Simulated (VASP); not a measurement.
# InSbN2 with LDA: from relaxation to properties

Aim: relax InSbN2, then compute properties on the relaxed cell. The steps: rough relaxation of the start cell, full relaxation (LDA), single point with fields (LDA), band structure (LDA), density of states (LDA), optical spectrum (LDA), volume scan with LDA and fit for LDA. The cell is invented: it takes the structure of a Materials Project entry for InGaN2 (space group 156 there), with some of its atoms replaced by other elements, volume scaled by an estimate. It may not be a known or stable phase.

Main program and level: VASP 6.6.1; LDA; plane waves and PAW (Sb, In_d, N); invented cell.

## 1. Starting point

Before any relaxation, the start is as follows. It takes space group P3m1 (No. 156, trigonal). The conventional cell has a = 3.612 Å, b = 3.612 Å, c = 5.899 Å, α = 90.00°, β = 90.00°, γ = 120.00°. Nearest to Sb lie 4 N at 2.06 to 2.18 Å. In has 4 N at 2.26 to 2.34 Å nearest. Nearest to N lie 1 Sb at 2.06 Å and 3 In at 2.26 Å. N has 3 Sb at 2.18 Å and 1 In at 2.34 Å nearest. It derives from InGaN2. it takes the structure of a Materials Project entry for InGaN2 (space group 156 there), with some of its atoms replaced by other elements, volume scaled by an estimate. Farther neighbours and most contacts between anions are not listed.

As a file:

```xyz
4
Lattice="3.6121 0.0000 0.0000 -1.8061 3.1282 0.0000 0.0000 0.0000 5.8992" Properties=species:S:1:pos:R:3 pbc="T T T"
Sb    1.8061    1.0427    2.9222
In    0.0000    0.0000    5.8898
N     1.8061    1.0427    0.8590
N     0.0000    0.0000    3.5526
```

## 2. Rough relaxation of the start cell

The start is only an estimate, so a cheap relaxation brings it near a minimum before any careful run. LDA, the lowest rung, knows the local density alone.

INCAR reads:

```
SYSTEM = InSbN2
PREC = Normal
ENCUT = 520
EDIFF = 1E-05
NELM = 60
ISMEAR = 0
SIGMA = 0.05
LREAL = .FALSE.
ALGO = Fast
GGA = CA
NBANDS = 20
LORBIT = 11
LWAVE = .FALSE.
LCHARG = .FALSE.
KPAR = 2
IBRION = 2
NSW = 40
ISIF = 3
EDIFFG = -0.04
```

POSCAR reads:

```
InSbN2
1.0
    3.6121260000      0.0000000000      0.0000000000
   -1.8060630000      3.1281920000      0.0000000000
    0.0000000000      0.0000000000      5.8992120000
Sb In N
1 1 2
Direct
    0.6666666700      0.3333333300      0.4953560000
    0.0000000000      0.0000000000      0.9984020000
    0.6666666700      0.3333333300      0.1456170000
    0.0000000000      0.0000000000      0.6022240000
```

KPOINTS reads:

```
Automatic mesh
0
Gamma
5 5 3
0 0 0
```

Potentials, in the order of the species: Sb, In_d and N (LDA family, release 64).

Started as:

```sh
mpirun -np 2 vasp_std
```

Then come: full relaxation (LDA); single point with fields (LDA); band structure (LDA); density of states (LDA); optical spectrum (LDA); volume scan with LDA, volume scale 0.94; volume scan with LDA, volume scale 0.96; volume scan with LDA, volume scale 0.98; volume scan with LDA, volume scale 1; volume scan with LDA, volume scale 1.02; volume scan with LDA, volume scale 1.04; volume scan with LDA, volume scale 1.06; comparing the runs; fit for LDA.

Before running: what should come out for the relaxed volume and bulk modulus from the fit?

With LDA, InSbN2 relaxes to 16.16 Å³/atom in space group P3m1 (held by the symmetry of the run), comes out as a metal and has a bulk modulus of 123 GPa at fixed shape and positions, an upper bound. Band structure (LDA): Of the bands kept, 2 cross the Fermi level on this path. Spin-orbit coupling is left out, and with elements this heavy it would split and shift bands near the Fermi level.

| Item | Value |
| --- | --- |
| relaxed volume | 16.16 Å³/atom |
| relaxed conventional cell a, b, c | 3.792, 3.792, 5.191 Å; angles 90.0, 90.0, 120.0° |
| band gap | none, a metal |
| bulk modulus from the fit | 123 GPa |
| volume from the fit | 16.2 Å³/atom |

The k-sampling is coarse for a metal, so the Fermi level, pressures and the shape of the cell carry errors. No search among competing phases was made. All values are for a static lattice at zero temperature.

Measured cost of this study's runs, whether or not they are used above (VASP, LDA, InSbN2, 4 atoms, cutoff 520 eV), all on 2 MPI ranks of Intel Xeon Platinum 8375C at 2.90GHz (Ice Lake), shared host:

| run | k-mesh | runs | wall time |
| --- | --- | --- | --- |
| cell relaxation | 5×5×3 | 1 | 70 s |
| cell relaxation | 6×6×4 | 1 | 86 s |
| SCF | 6×6×4 | 8 | 19 to 28 s each |
| SCF and bands | 6×6×4 | 1 | 1.8 min |
| SCF and DOS | 9×9×6 | 1 | 66 s |
| SCF and optical response | 9×9×6 | 1 | 1.8 min |

[Lines on the potential files, build, host, timing and source positions are cut from VASP's logs without a mark.]

[Logs are printed without paths, hosts, clocks, repeated set-up lines and the standing remarks that a program may print on its own settings, such as how far it seeks lower states.]

[Hosts, paths, dates, database ids (printed as entryN), source tags and the programs' standing remarks are cut or masked in the printed files.]

[A measured line is paired with the nearest computed mode of its activity, which favours agreement.]

[In band tables of VASP the shares of atoms and orbitals are scaled to a sum of 1 inside the atoms' spheres.]
